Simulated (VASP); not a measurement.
# LiTlMo2 (I4/mmm) in VASP: single point with PBE

Aim: the single point of LiTlMo2 with PBE.

All numbers are computed with VASP 6.6.1; they aren't measurements. Logs are shortened: lines on timing, memory, paths and dates and some standing lists are left out, and cuts for length are marked.

## 1. The cell of the first run

Symmetry: I4/mmm, No. 139, tetragonal system. Conventional cell: a = 4.467 Å, b = 4.467 Å, c = 8.084 Å, α = 90.00°, β = 90.00°, γ = 90.00°. Around Li (site symmetry 4/mmm) lie 8 Mo at 3.01 Å and 4 Tl at 3.16 Å. Around Tl (site symmetry 4/mmm) lie 8 Mo at 3.01 Å and 4 Li at 3.16 Å. Mo (site symmetry -4m2) is surrounded by 4 Li at 3.01 Å and 4 Tl at 3.01 Å and 4 Mo at 3.16 Å.

The cell comes from a database or a generator and needn't be the stable form of this composition.

## 2. Single point, PBE (Pd replaced by Mo, lengths x 1.033, strained and moved within the space group)

INCAR reads:

```
SYSTEM = LiTlMo2
PREC     = Accurate       ! precision mode
ENCUT    = 520            ! plane-wave cutoff, eV
EDIFF    = 1E-6           ! SCF threshold, eV
ISMEAR   = 0              ! smearing method
SIGMA    = 0.1            ! smearing width, eV
LREAL    = .False.        ! projectors in reciprocal space
LASPH    = .True.         ! aspherical terms in the spheres
NELM     = 100            ! most SCF steps
ALGO     = Normal         ! electronic algorithm
ISIF     = 2              ! what is computed and relaxed
LWAVE    = .False.        ! write WAVECAR
LCHARG   = .False.        ! write CHGCAR
GGA      = PE             ! functional
NBANDS   = 30             ! bands
```

KPOINTS reads:

```
Automatic mesh
0
Gamma
  6 6 6
  0 0 0
```

POSCAR reads:

```
LiTlMo2
1.0
   -2.2333954372      2.2333954372      4.0420042364
    2.2333954372     -2.2333954372      4.0420042364
    2.2333954372      2.2333954372     -4.0420042364
Li Tl Mo
1 1 2
Direct
    0.5000000000      0.5000000000      0.0000000000
    0.0000000000      0.0000000000      0.0000000000
    0.7500000000      0.2500000000      0.5000000000
    0.2500000000      0.7500000000      0.5000000000
```

Potentials or basis: VASP PAW PBE potentials, release 64 (Li_sv, Tl_d, Mo_sv).

Started as:

```console
$ cat potpaw_PBE.64/Li_sv/POTCAR potpaw_PBE.64/Tl_d/POTCAR potpaw_PBE.64/Mo_sv/POTCAR > POTCAR
$ mpirun -np 1 vasp_std > vasp.out
```

OUTCAR:

```text
SYSTEM = LiTlMo2
   PREC = Accurate
   ENCUT = 520
   EDIFF = 1E-6
   ISMEAR = 0
   LREAL = .False.
   LASPH = .True.
   NELM = 100
   ISIF = 2
   GGA = PE

 ion  position               nearest neighbor table
   1  0.500  0.500  0.000-   4 3.01   3 3.01   4 3.01   3 3.01   3 3.01   4 3.01   3 3.01   4 3.01
                             2 3.16   2 3.16   2 3.16   2 3.16
   2  0.000  0.000  0.000-   3 3.01   4 3.01   3 3.01   4 3.01   3 3.01   4 3.01   3 3.01   4 3.01
                             1 3.16   1 3.16   1 3.16   1 3.16
   3  0.750  0.250  0.500-   1 3.01   2 3.01   1 3.01   2 3.01   1 3.01   2 3.01   1 3.01   2 3.01
                             4 3.16   4 3.16   4 3.16   4 3.16
   4  0.250  0.750  0.500-   2 3.01   1 3.01   2 3.01   1 3.01   1 3.01   2 3.01   1 3.01   2 3.01
                             3 3.16   3 3.16   3 3.16   3 3.16

  LATTYP: Found a body centered tetragonal cell.
 ALAT       =     4.4667908744
 C/A-ratio  =     1.8098023167

  Lattice vectors:

 A1 = (  -2.2333954372,   2.2333954372,   4.0420042364)
 A2 = (   2.2333954372,  -2.2333954372,   4.0420042364)
 A3 = (   2.2333954372,   2.2333954372,  -4.0420042364)

Analysis of symmetry for initial positions (statically):
=====================================================================
 Subroutine PRICEL returns:
 Original cell was already a primitive cell.

 Routine SETGRP: Setting up the symmetry group for a
 body centered tetragonal supercell.

 Subroutine GETGRP returns: Found 16 space group operations
 (whereof 16 operations were pure point group operations)
 out of a pool of 16 trial point group operations.

The static configuration has the point symmetry D_4h.

Analysis of symmetry for dynamics (positions and initial velocities):
=====================================================================
 Subroutine PRICEL returns:
 Original cell was already a primitive cell.

 Routine SETGRP: Setting up the symmetry group for a
 body centered tetragonal supercell.

 Subroutine GETGRP returns: Found 16 space group operations
 (whereof 16 operations were pure point group operations)
 out of a pool of 16 trial point group operations.

The dynamic configuration has the point symmetry D_4h.

 Subroutine INISYM returns: Found 16 space group operations
 (whereof 16 operations are pure point group operations),
 and found     1 'primitive' translations

----------------------------------------------------------------------------------------

                                     Primitive cell

  volume of cell :      80.6470

  direct lattice vectors                    reciprocal lattice vectors
    -2.233395437  2.233395437  4.042004236     0.000000000  0.223874372  0.123701008
     2.233395437 -2.233395437  4.042004236     0.223874372  0.000000000  0.123701008
     2.233395437  2.233395437 -4.042004236     0.223874372  0.223874372  0.000000000

  length of vectors
     5.129708433  5.129708433  5.129708433     0.255776609  0.255776609  0.316606173

  position of ions in fractional coordinates (direct lattice)
     0.500000000  0.500000000  0.000000000
     0.000000000  0.000000000  0.000000000
     0.750000000  0.250000000  0.500000000
     0.250000000  0.750000000  0.500000000

  ion indices of the primitive-cell ions
   primitive index   ion index
                 1           1
                 2           2
                 3           3
                 4           4

----------------------------------------------------------------------------------------

 KPOINTS: Automatic mesh

Automatic generation of k-mesh.
 Grid dimensions read from file:
 generate k-points for:    6    6    6

 Generating k-lattice:

  Cartesian coordinates                     Fractional coordinates (reciprocal lattice)
     0.000000000  0.037312395  0.020616835     0.166666667 -0.000000000  0.000000000
     0.037312395  0.000000000  0.020616835    -0.000000000  0.166666667  0.000000000
     0.037312395  0.037312395  0.000000000     0.000000000  0.000000000  0.166666667

  Length of vectors
     0.042629435  0.042629435  0.052767695

  Shift w.r.t. Gamma in fractional coordinates (k-lattice)
     0.000000000  0.000000000  0.000000000

 Subroutine IBZKPT returns following result:
 ===========================================

 Found     30 irreducible k-points:

 Following reciprocal coordinates:
            Coordinates               Weight
  0.000000  0.000000  0.000000      1.000000
  0.166667 -0.000000  0.000000      8.000000
  0.333333  0.000000 -0.000000      8.000000
  0.500000 -0.000000  0.000000      4.000000
  0.166667  0.166667  0.000000      8.000000
  0.333333  0.166667  0.000000     16.000000
[... 16 lines left out ...]
 -0.333333 -0.333333  0.166667      8.000000
 -0.166667 -0.333333  0.166667      8.000000
 [... further k-points ...]
   k-points           NKPTS =     30   k-points in BZ     NKDIM =     30   number of bands    NBANDS=     30
   number of dos      NEDOS =    301   number of ions     NIONS =      4
   total plane-waves  NPLWV =  64000
   dimension x,y,z NGX =    40 NGY =   40 NGZ =   40
   dimension x,y,z NGXF=    80 NGYF=   80 NGZF=   80
   ions per type =               1   1   2
   NGX,Y,Z   is equivalent  to a cutoff of  12.96, 12.96, 12.96 a.u.
   NGXF,Y,Z  is equivalent  to a cutoff of  25.93, 25.93, 25.93 a.u.
 SYSTEM =  LiTlMo2
   PREC   = accura    normal or accurate (medium, high low for compatibility)
   ISTART =      0    job   : 0-new  1-cont  2-samecut
   ICHARG =      2    charge: 1-file 2-atom 10-const
   ISPIN  =      1    spin polarized calculation?
   LNONCOLLINEAR =      F non collinear calculations
   LSORBIT =      F    spin-orbit coupling
   LASPH  =      T    aspherical Exc in radial PAW
   ENCUT  =  520.0 eV  38.22 Ry    6.18 a.u.   9.54  9.54  9.54*2*pi/ulx,y,z
   NELM   =    100;   NELMIN=  2; NELMDL= -5     # of ELM steps
   EDIFF  = 0.1E-05   stopping-criterion for ELM
   LREAL  =      F    real-space projection
   EDIFFG = 0.1E-04   stopping-criterion for IOM
   NSW    =      0    number of steps for IOM
   IBRION =     -1    ionic relax: 0-MD 1-quasi-New 2-CG
   NFREE  =      0    steps in history (QN), initial steepest desc. (CG)
   ISIF   =      2    stress and relaxation
   ISYM   =      2    0-nonsym 1-usesym 2-fastsym
   POTIM  = 0.5000    time-step for ionic-motion
   TEBEG  =    0.0;   TEEND  =   0.0 temperature during run
   PSTRESS=    0.0 pullay stress
   NELECT =      44.0000    total number of electrons
   NUPDOWN=      -1.0000    fix difference up-down
   EMIN   =  10.00;   EMAX   =-10.00  energy-range for DOS
   EFERMI =   0.00;   METHOD = LEGACY
   ISMEAR =     0;   SIGMA  =   0.10  broadening in eV -4-tet -1-fermi 0-gaus
   EFERMI_NEDOS =   21; number of points for ismear=-14 and -15
   IALGO  =     38    algorithm
   IMIX   =      4    mixing-type and parameters
     AMIX     =   0.40;   BMIX     =  1.00
     AMIX_MAG =   1.60;   BMIX_MAG =  1.00
  volume/ion in A,a.u.               =      20.16       136.06
  Fermi-wavevector in a.u.,A,eV,Ry     =   1.337713  2.527912 24.347312  1.789477
  Thomas-Fermi vector in A             =   2.466240
   LORBIT       =      0    0 simple, 1 ext, 2 COOP (PROOUT), +10 PAW based schemes
   GGA     = PE    functional components
   LHFCALC =     F    Hartree Fock is set to
   AEXX    =    0.0000 exact exchange contribution
   IVDW    =     0    specifies the selected vdW correction
   LEPSILON=     F    determine dielectric tensor
   LRPA    =     F    only Hartree local field effects (RPA)
 non-spin polarized calculation
 Gauss-broadening in eV      SIGMA  =   0.10
  energy-cutoff  :      520.00
  volume of cell :       80.65
 maximum number of plane-waves:      2203
 NGX is ok and might be reduce to    40
   NGX = 19   NGY = 19   NGZ = 19

 number of electron      44.0000002 magnetization

 Free energy of the ion-electron system (eV)
  ---------------------------------------------------
  ext. energy  EPLUGINS =         0.00000000
  ---------------------------------------------------
  free energy    TOTEN  =       -22.19071607 eV

  energy without entropy =      -22.16423300  energy(sigma->0) =      -22.17747454

 E-fermi :   7.0285     XC(G=0): -10.8758

 val. band max:        7.0265887962   @ k =  -0.3333   0.5000   0.1667
 cond. band min:       7.0386081209   @ k =  -0.1667   0.3333   0.1667
 fundamental gap:      0.0120193247
 Fermi energy:         7.0284526451

 k-point     1 :       0.0000    0.0000    0.0000
  band No.  band energies     occupation
      1     -54.1179      2.00000
      2     -54.0809      2.00000
      3     -38.3236      2.00000
      4     -28.2396      2.00000
      5     -28.2396      2.00000
      6     -28.1689      2.00000
[... 22 lines left out ...]
     29      12.0306      0.00000
     30      12.2255      0.00000

 k-point     2 :       0.1667   -0.0000    0.0000
  band No.  band energies     occupation
      1     -54.1154      2.00000
      2     -54.0833      2.00000
      3     -38.3236      2.00000
      4     -28.2268      2.00000
      5     -28.2260      2.00000
      6     -28.1670      2.00000
[... 22 lines left out ...]
     29      11.7240      0.00000
     30      12.1089      0.00000

 k-point     3 :       0.3333    0.0000   -0.0000
  band No.  band energies     occupation
      1     -54.1086      2.00000
      2     -54.0901      2.00000
      3     -38.3237      2.00000
      4     -28.1914      2.00000
      5     -28.1888      2.00000
      6     -28.1615      2.00000
[... 22 lines left out ...]
     29      12.0223      0.00000
     30      12.1190      0.00000

 k-point     4 :       0.5000   -0.0000    0.0000
  band No.  band energies     occupation
      1     -54.0993      2.00000
      2     -54.0993      2.00000
      3     -38.3237      2.00000
      4     -28.1542      2.00000
      5     -28.1527      2.00000
      6     -28.1419      2.00000
[... 616 lines left out ...]
     29      11.7477      0.00000
     30      13.4486      0.00000

 k-point    23 :      -0.3333   -0.3333    0.1667
  band No.  band energies     occupation
      1     -54.1129      2.00000
      2     -54.0857      2.00000
      3     -38.3237      2.00000
      4     -28.2467      2.00000
      5     -28.1843      2.00000
      6     -28.1754      2.00000
[... 22 lines left out ...]
     29      12.2220      0.00000
     30      14.5517      0.00000

 k-point    24 :      -0.1667   -0.3333    0.1667
  band No.  band energies     occupation
      1     -54.1152      2.00000
      2     -54.0835      2.00000
      3     -38.3237      2.00000
      4     -28.2272      2.00000
      5     -28.2262      2.00000
      6     -28.1742      2.00000
[... 22 lines left out ...]
     29      11.4066      0.00000
     30      13.5437      0.00000

 [... further k-points ...]
[... 5 lines left out ...]
  --------------------------------------------------------------------------------------
  -------------------------------------------------------------------------------------
  Total      -10.1347402    -10.1347402     -3.7710696      0.0000000      0.0000000     -0.0000000
  in kB     -201.3423804   -201.3423804    -74.9181634      0.0000000      0.0000000     -0.0000000
  external PRESSURE =    -159.2009748 kB  Pullay stress =       0.0000000 kB

 VOLUME and BASIS-vectors are now :
 -----------------------------------------------------------------------------
  energy-cutoff  :      520.00
  volume of cell :       80.65
      direct lattice vectors                 reciprocal lattice vectors
    -2.233395437  2.233395437  4.042004236     0.000000000  0.223874372  0.123701008
     2.233395437 -2.233395437  4.042004236     0.223874372  0.000000000  0.123701008
     2.233395437  2.233395437 -4.042004236     0.223874372  0.223874372  0.000000000

 POSITION                                       TOTAL-FORCE (eV/Angst)
 -----------------------------------------------------------------------------------
      0.00000      0.00000      4.04200         0.000000     -0.000000     -0.000000
      0.00000      0.00000      0.00000         0.000000     -0.000000     -0.000000
      0.00000      2.23340      2.02100         0.000000     -0.000000      0.000000
      2.23340      0.00000      2.02100        -0.000000      0.000000      0.000000
 -----------------------------------------------------------------------------------
    total drift:                                0.000000     -0.000000     -0.000000

  FREE ENERGIE OF THE ION-ELECTRON SYSTEM (eV)
  ---------------------------------------------------
  free  energy   TOTEN  =       -22.1907160750 eV

  energy  without entropy=      -22.1642330050  energy(sigma->0) =      -22.17747454
```

Run time: 71 s. Hardware: 1 thread of AMD EPYC 7R43 (Zen 3), shared host; peak memory 0.24 GiB.

Results:

```yaml
Free_energy: -22.1907 eV
Band_gap_on_the_k_mesh: none (metal or under the smearing width)
```

Caveat: the cutoff is under 1.25 times the usual one of these potentials, so pressure, stress and relaxed cells hold a basis-set (Pulay) error.
